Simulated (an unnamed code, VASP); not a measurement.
## AlRu in two plane-wave programs

Aim: how closely do two programs agree when they are given the same cell, functional and k mesh? The cell is taken from a series of runs on this material, whose earlier steps may have relaxed, scaled, displaced or heated it; both programs get it as it stands.

Program: the unnamed code. Level of theory: plane waves, with VASP 6.6.1 beside it; PBEsol. Results are calculated unless marked as measured.

## Step 1: Starting point

It takes space group P4/mmm (No. 123, tetragonal). The conventional cell has a = 2.946 Å, b = 2.946 Å, c = 3.005 Å, α = 90.00°, β = 90.00°, γ = 90.00°. Al has 8 Ru at 2.57 Å nearest. Nearest to Ru lie 8 Al at 2.57 Å. Farther neighbours are not listed.

Structure file:

```xyz
2
Lattice="2.9462 0.0000 0.0000 0.0000 2.9462 0.0000 0.0000 0.0000 3.0054" Properties=species:S:1:pos:R:3 pbc="T T T"
Al    0.0000    0.0000    0.0000
Ru    1.4731    1.4731    1.5027
```

## Step 2: VASP: zone-centre phonons, PBEsol

Second derivatives magnify differences that forces hide, and they need a tight electronic threshold.

Lines of VASP's logs that name or quote its potential files are left out.

Contents of INCAR:

```
SYSTEM = AlRu
PREC = Accurate
ENCUT = 500
EDIFF = 1E-08
NELM = 120
ISMEAR = 1
SIGMA = 0.2
LREAL = .FALSE.
ALGO = Normal
GGA = PS
NBANDS = 14
LASPH = .TRUE.
LORBIT = 11
LWAVE = .FALSE.
LCHARG = .FALSE.
ISIF = 2
IBRION = 8
GGA_COMPAT = .FALSE.
KPAR = 2
```

Contents of POSCAR:

```
AlRu
1.0
    2.9462463833      0.0000000000      0.0000000000
    0.0000000000      2.9462463833      0.0000000000
    0.0000000000      0.0000000000      3.0053620405
Al Ru
1 1
Direct
    0.0000000000      0.0000000000      0.0000000000
    0.5000000000      0.5000000000      0.5000000000
```

Contents of KPOINTS:

```
Automatic mesh
0
Gamma
16 16 16
0 0 0
```

Potentials, in the order of the species: Al and Ru_pv (PBE family, release 64).

Run with:

```console
$ mpirun -np 2 vasp_std
```

Numbers of over 12 decimals in the logs are rounded to 6 here.

The program printed:

```text
[banner, memory and clock lines left out]
running    2 mpi-ranks, on    1 nodes
 distrk:  each k-point on    1 cores,    2 groups
 distr:  one band on    1 cores,    1 groups

 POSCAR found type information on POSCAR AlRu
 POSCAR found :  2 types and       2 ions
|                                                                             |
|               ----> ADVICE to this user running VASP <----                  |
|                                                                             |
|     You enforced a specific xc type in the INCAR file but a different       |
|     [... a line on the potential file left out ...]
|     I HOPE YOU KNOW WHAT YOU ARE DOING!                                     |
|                                                                             |

 LDA part: xc-table for (Slater+PW92), standard interpolation
 POSCAR, INCAR and KPOINTS ok, starting setup
 FFT: planning ... GRIDC
 FFT: planning ... GRID_SOFT
 FFT: planning ... GRID
 WAVECAR not read
 entering main loop
       N       E                     dE             d eps       ncg     rms          rms(c)
DAV:   1     0.110449663347E+03    0.11045E+03   -0.92213E+03 11740   0.110E+03
DAV:   2    -0.144901680082E+02   -0.12494E+03   -0.11943E+03 12624   0.315E+02
DAV:   3    -0.162967521809E+02   -0.18066E+01   -0.17965E+01 13806   0.401E+01
DAV:   4    -0.163117720768E+02   -0.15020E-01   -0.15016E-01 14398   0.368E+00
DAV:   5    -0.163120457551E+02   -0.27368E-03   -0.27367E-03 14484   0.436E-01    0.139E+01
DAV:   6    -0.156074585211E+02    0.70459E+00   -0.30338E+00 11766   0.201E+01    0.246E+00
DAV:   7    -0.155306903295E+02    0.76768E-01   -0.23255E-01 12246   0.572E+00    0.222E+00
DAV:   8    -0.155119046932E+02    0.18786E-01   -0.21457E-02 14424   0.118E+00    0.217E-01
DAV:   9    -0.155116850578E+02    0.21964E-03   -0.68340E-04 14156   0.174E-01    0.144E-01
DAV:  10    -0.155116753900E+02    0.96678E-05   -0.36096E-05 14412   0.689E-02    0.170E-02
DAV:  11    -0.155116734341E+02    0.19559E-05   -0.48231E-06 14574   0.263E-02    0.691E-03
DAV:  12    -0.155116730976E+02    0.33648E-06   -0.10318E-07 14106   0.323E-03    0.786E-04
DAV:  13    -0.155116730275E+02    0.70136E-07   -0.33777E-09 10700   0.556E-04    0.232E-04
DAV:  14    -0.155116730194E+02    0.80786E-08   -0.35863E-10 10242   0.176E-04
   1 F= -.15511673E+02 E0= -.15511232E+02  d E =-.132263E-02
 Linear response reoptimize wavefunctions to high precision
DAV:   1    -0.155116730196E+02   -0.22533E-09   -0.95219E-11 10160   0.857E-05
DAV:   2    -0.155116730196E+02   -0.81855E-11   -0.23272E-11 10140   0.314E-05
 Linear response DOF=           4
 Linear response progress:
  Degree of freedom:   1/  4
       N       E                     dE             d eps       ncg     rms          rms(c)
RMM:   1    -0.651800798841E-02   -0.65180E-02    0.35800E-03 37871   0.110E+00
RMM:   2    -0.603881433102E-02    0.47919E-03   -0.41351E-04 30831   0.148E-01    0.604E-02
RMM:   3    -0.599402375930E-02    0.44791E-04   -0.15507E-04 30151   0.772E-02    0.291E-02
RMM:   4    -0.606451610516E-02   -0.70492E-04   -0.80047E-05 32202   0.524E-02    0.708E-03
RMM:   5    -0.607043582904E-02   -0.59197E-05   -0.23853E-06 31021   0.145E-02    0.177E-03
RMM:   6    -0.607325851148E-02   -0.28227E-05   -0.17549E-07 35205   0.374E-03    0.787E-04
RMM:   7    -0.607219063426E-02    0.10679E-05   -0.16879E-08 32905   0.107E-03    0.110E-04
RMM:   8    -0.607245873855E-02   -0.26810E-06   -0.21006E-09 34831   0.295E-04    0.677E-05
RMM:   9    -0.607254451300E-02   -0.85774E-07    0.49626E-10 36745   0.918E-05    0.296E-05
RMM:  10    -0.607255059110E-02   -0.60781E-08   -0.42066E-10 37590   0.279E-05    0.233E-06
 first order change of Fermi-energy   0.13140E-03
 force on displaced ion       1 direction 1 :  -8.416   0.000   0.000
 Linear response progress:
  Degree of freedom:   2/  4
       N       E                     dE             d eps       ncg     rms          rms(c)
RMM:   1    -0.680305798271E-02   -0.68031E-02    0.65268E-03 20924   0.117E+00
RMM:   2    -0.642037171744E-02    0.38269E-03   -0.55590E-04 17190   0.155E-01    0.639E-02
RMM:   3    -0.635172686806E-02    0.68645E-04   -0.21738E-04 16760   0.846E-02    0.300E-02
RMM:   4    -0.642279837862E-02   -0.71072E-04   -0.96078E-05 17835   0.555E-02    0.748E-03
RMM:   5    -0.642804617883E-02   -0.52478E-05   -0.34096E-06 17173   0.157E-02    0.198E-03
RMM:   6    -0.643168962895E-02   -0.36435E-05   -0.34521E-07 19411   0.424E-03    0.857E-04
RMM:   7    -0.643031996323E-02    0.13697E-05   -0.45155E-08 18108   0.120E-03    0.122E-04
RMM:   8    -0.643059331881E-02   -0.27336E-06   -0.13015E-08 19143   0.329E-04    0.826E-05
RMM:   9    -0.643068678211E-02   -0.93463E-07   -0.35975E-09 20483   0.991E-05    0.311E-05
RMM:  10    -0.643069306510E-02   -0.62830E-08   -0.52007E-10 19736   0.330E-05    0.284E-06
 first order change of Fermi-energy  -0.17251E-03
 force on displaced ion       1 direction 3 :  -0.000   0.000  -8.665
 Linear response progress:
  Degree of freedom:   3/  4
       N       E                     dE             d eps       ncg     rms          rms(c)
RMM:   1    -0.541408780099E+00   -0.54141E+00    0.36904E+00 21447   0.642E+01
RMM:   2    -0.649225484266E+00   -0.10782E+00   -0.11669E-01 30339   0.303E+00    0.161E-01
RMM:   3    -0.649235032284E+00   -0.95480E-05   -0.21235E-03 35465   0.359E-01    0.905E-02
RMM:   4    -0.648571649845E+00    0.66338E-03   -0.23256E-04 35767   0.146E-01    0.225E-02
RMM:   5    -0.648485556909E+00    0.86093E-04   -0.18901E-05 37770   0.369E-02    0.960E-03
RMM:   6    -0.648427511869E+00    0.58045E-04   -0.21194E-06 39069   0.114E-02    0.129E-03
RMM:   7    -0.648424946250E+00    0.25656E-05   -0.42204E-07 38580   0.289E-03    0.431E-04
RMM:   8    -0.648425706210E+00   -0.75996E-06   -0.87514E-08 39500   0.124E-03    0.142E-04
RMM:   9    -0.648426529491E+00   -0.82328E-06   -0.10331E-07 42932   0.508E-04    0.711E-05
RMM:  10    -0.648427851867E+00   -0.13224E-05   -0.42225E-08 40536   0.295E-04    0.202E-05
RMM:  11    -0.648427698634E+00    0.15323E-06   -0.53120E-08 41384   0.199E-04    0.679E-06
RMM:  12    -0.648427673566E+00    0.25068E-07   -0.32542E-08 41651   0.141E-04    0.106E-06
RMM:  13    -0.648427649886E+00    0.23679E-07   -0.24055E-08 45167   0.109E-04    0.714E-07
RMM:  14    -0.648427662951E+00   -0.13065E-07   -0.18311E-08 40820   0.947E-05    0.274E-07
RMM:  15    -0.648427668058E+00   -0.51070E-08   -0.14351E-08 37816   0.871E-05    0.252E-07
 first order change of Fermi-energy   0.81448E-03
 force on displaced ion       2 direction 1 :  -8.410   0.000   0.000
 Linear response progress:
  Degree of freedom:   4/  4
       N       E                     dE             d eps       ncg     rms          rms(c)
RMM:   1    -0.545297045315E+00   -0.54530E+00    0.37525E+00 11979   0.641E+01
RMM:   2    -0.653318585940E+00   -0.10802E+00   -0.11710E-01 16864   0.302E+00    0.166E-01
RMM:   3    -0.653388056028E+00   -0.69470E-04   -0.20740E-03 19673   0.354E-01    0.934E-02
RMM:   4    -0.652795422112E+00    0.59263E-03   -0.23147E-04 19584   0.146E-01    0.224E-02
RMM:   5    -0.652704415139E+00    0.91007E-04   -0.19414E-05 20900   0.372E-02    0.103E-02
RMM:   6    -0.652635134438E+00    0.69281E-04   -0.21125E-06 21388   0.115E-02    0.115E-03
RMM:   7    -0.652633222217E+00    0.19122E-05   -0.39298E-07 21651   0.264E-03    0.363E-04
RMM:   8    -0.652634186338E+00   -0.96412E-06   -0.30587E-07 21888   0.104E-03    0.169E-04
RMM:   9    -0.652635290084E+00   -0.11037E-05   -0.24707E-07 22733   0.533E-04    0.663E-05
RMM:  10    -0.652636559166E+00   -0.12691E-05   -0.11939E-07 22961   0.310E-04    0.157E-05
RMM:  11    -0.652636504113E+00    0.55052E-07   -0.80347E-08 23616   0.192E-04    0.443E-06
RMM:  12    -0.652636459637E+00    0.44476E-07   -0.59524E-08 23317   0.141E-04    0.162E-06
RMM:  13    -0.652636426314E+00    0.33323E-07   -0.41310E-08 24141   0.113E-04    0.106E-06
RMM:  14    -0.652636442682E+00   -0.16368E-07   -0.32923E-08 22934   0.983E-05    0.521E-07
RMM:  15    -0.652636453378E+00   -0.10696E-07   -0.25434E-08 22727   0.898E-05    0.169E-07
RMM:  16    -0.652636453054E+00    0.32350E-09   -0.20820E-08 18565   0.842E-05    0.228E-07
 first order change of Fermi-energy   0.20944E-02
 force on displaced ion       2 direction 3 :   0.000   0.000  -8.667
 Linear response finished
```

OUTCAR, selected parts (step 2):

```text
ion  position               nearest neighbor table
   1  0.000  0.000  0.000-   2 2.57   2 2.57   2 2.57   2 2.57   2 2.57   2 2.57   2 2.57   2 2.57

  LATTYP: Found a simple tetragonal cell.
 ALAT       =     2.9462463833
 C/A-ratio  =     1.0200647365

 Subroutine GETGRP returns: Found 16 space group operations
 (whereof 16 operations were pure point group operations)

The static configuration has the point symmetry D_4h.

 Found    405 irreducible k-points:

   k-points           NKPTS =    405   k-points in BZ     NKDIM =    405   number of bands    NBANDS=     14

   dimension x,y,z NGX =    24 NGY =   24 NGZ =   24
   dimension x,y,z NGXF=    48 NGYF=   48 NGZF=   48

   ENCUT  =  500.0 eV  36.75 Ry    6.06 a.u.   5.37  5.37  5.48*2*pi/ulx,y,z

   NELECT =      17.0000    total number of electrons

 k-points in reciprocal lattice and weights: Automatic mesh
   0.00000000  0.00000000  0.00000000       0.000
   0.06250000  0.00000000  0.00000000       0.001
   0.12500000  0.00000000  0.00000000       0.001
   0.18750000  0.00000000  0.00000000       0.001
   0.25000000  0.00000000  0.00000000       0.001
   0.31250000  0.00000000  0.00000000       0.001
   0.37500000  0.00000000  0.00000000       0.001
   0.43750000  0.00000000  0.00000000       0.001
   0.50000000  0.00000000  0.00000000       0.000
[...]
0.50000000  0.43750000  0.50000000       0.001
   0.50000000  0.50000000  0.50000000       0.000

 average (electrostatic) potential at core
       1 -67.8684       2 -67.6585

  Total        0.5951833      0.5951833      0.0183943      0.0000000     -0.0000000      0.0000000
  in kB       36.5532851     36.5532851      1.1296877      0.0000000     -0.0000000      0.0000000
  external PRESSURE =      24.7454193 kB  Pullay stress =       0.0000000 kB

  energy-cutoff  :      500.00
  volume of cell :       26.09
      direct lattice vectors                 reciprocal lattice vectors
     2.946246383  0.000000000  0.000000000     0.339414927  0.000000000  0.000000000
     0.000000000  2.946246383  0.000000000     0.000000000  0.339414927  0.000000000
     0.000000000  0.000000000  3.005362041     0.000000000  0.000000000  0.332738614

 POSITION                                       TOTAL-FORCE (eV/Angst)
 -----------------------------------------------------------------------------------
      0.00000      0.00000      0.00000         0.000000      0.000000      0.000000
      1.47312      1.47312      1.50268         0.000000      0.000000      0.000000
 -----------------------------------------------------------------------------------
    total drift:                                0.000000     -0.000000     -0.000000

 Eigenvectors and eigenvalues of the dynamical matrix
 ----------------------------------------------------

   1 f  =    9.972149 THz    62.656858 2PiTHz  332.635072 cm-1    41.241474 meV
             X         Y         Z           dx          dy          dz
      0.000000  0.000000  0.000000     0.000000   -0.000000   -0.888395
      1.473123  1.473123  1.502681     0.000000    0.000000    0.459079

   2 f  =    9.826941 THz    61.744489 2PiTHz  327.791453 cm-1    40.640942 meV
             X         Y         Z           dx          dy          dz
      0.000000  0.000000  0.000000    -0.888485    0.000000   -0.000000
      1.473123  1.473123  1.502681     0.458905    0.000000    0.000000

   3 f  =    9.826941 THz    61.744489 2PiTHz  327.791453 cm-1    40.640942 meV
             X         Y         Z           dx          dy          dz
      0.000000  0.000000  0.000000     0.000000   -0.888485    0.000000
      1.473123  1.473123  1.502681     0.000000    0.458905   -0.000000

   4 f/i=    0.000595 THz     0.003738 2PiTHz    0.019843 cm-1     0.002460 meV
             X         Y         Z           dx          dy          dz
      0.000000  0.000000  0.000000    -0.000000   -0.000000    0.459079
      1.473123  1.473123  1.502681     0.000000   -0.000000    0.888395

   5 f/i=    0.001337 THz     0.008404 2PiTHz    0.044613 cm-1     0.005531 meV
             X         Y         Z           dx          dy          dz
      0.000000  0.000000  0.000000    -0.000000   -0.458905   -0.000000
      1.473123  1.473123  1.502681     0.000000   -0.888485   -0.000000

   6 f/i=    0.001337 THz     0.008404 2PiTHz    0.044613 cm-1     0.005531 meV
             X         Y         Z           dx          dy          dz
      0.000000  0.000000  0.000000     0.458905    0.000000    0.000000
      1.473123  1.473123  1.502681     0.888485   -0.000000    0.000000

 ELASTIC MODULI CONTR FROM IONIC RELAXATION (kBar)
 Direction    XX          YY          ZZ          XY          YZ          ZX
 --------------------------------------------------------------------------------
 XX           0.0000      0.0000      0.0000      0.0000      0.0000      0.0000
 YY           0.0000      0.0000      0.0000      0.0000      0.0000      0.0000
 ZZ           0.0000      0.0000      0.0000      0.0000      0.0000      0.0000
 XY           0.0000      0.0000      0.0000      0.0000      0.0000      0.0000
 YZ           0.0000      0.0000      0.0000      0.0000      0.0000      0.0000
 ZX           0.0000      0.0000      0.0000      0.0000      0.0000      0.0000
 --------------------------------------------------------------------------------
```

(Continued in part 2 of 2.)

[Lines on the potential files, build, host, timing and source positions are cut from VASP's logs without a mark.]

[Logs are printed without paths, hosts, clocks, repeated set-up lines and the standing remarks that a program may print on its own settings, such as how far it seeks lower states.]

[Hosts, paths, dates, database ids (printed as entryN), source tags and the programs' standing remarks are cut or masked in the printed files.]

[VASP runs that did not converge can be left out without a line of their own.]
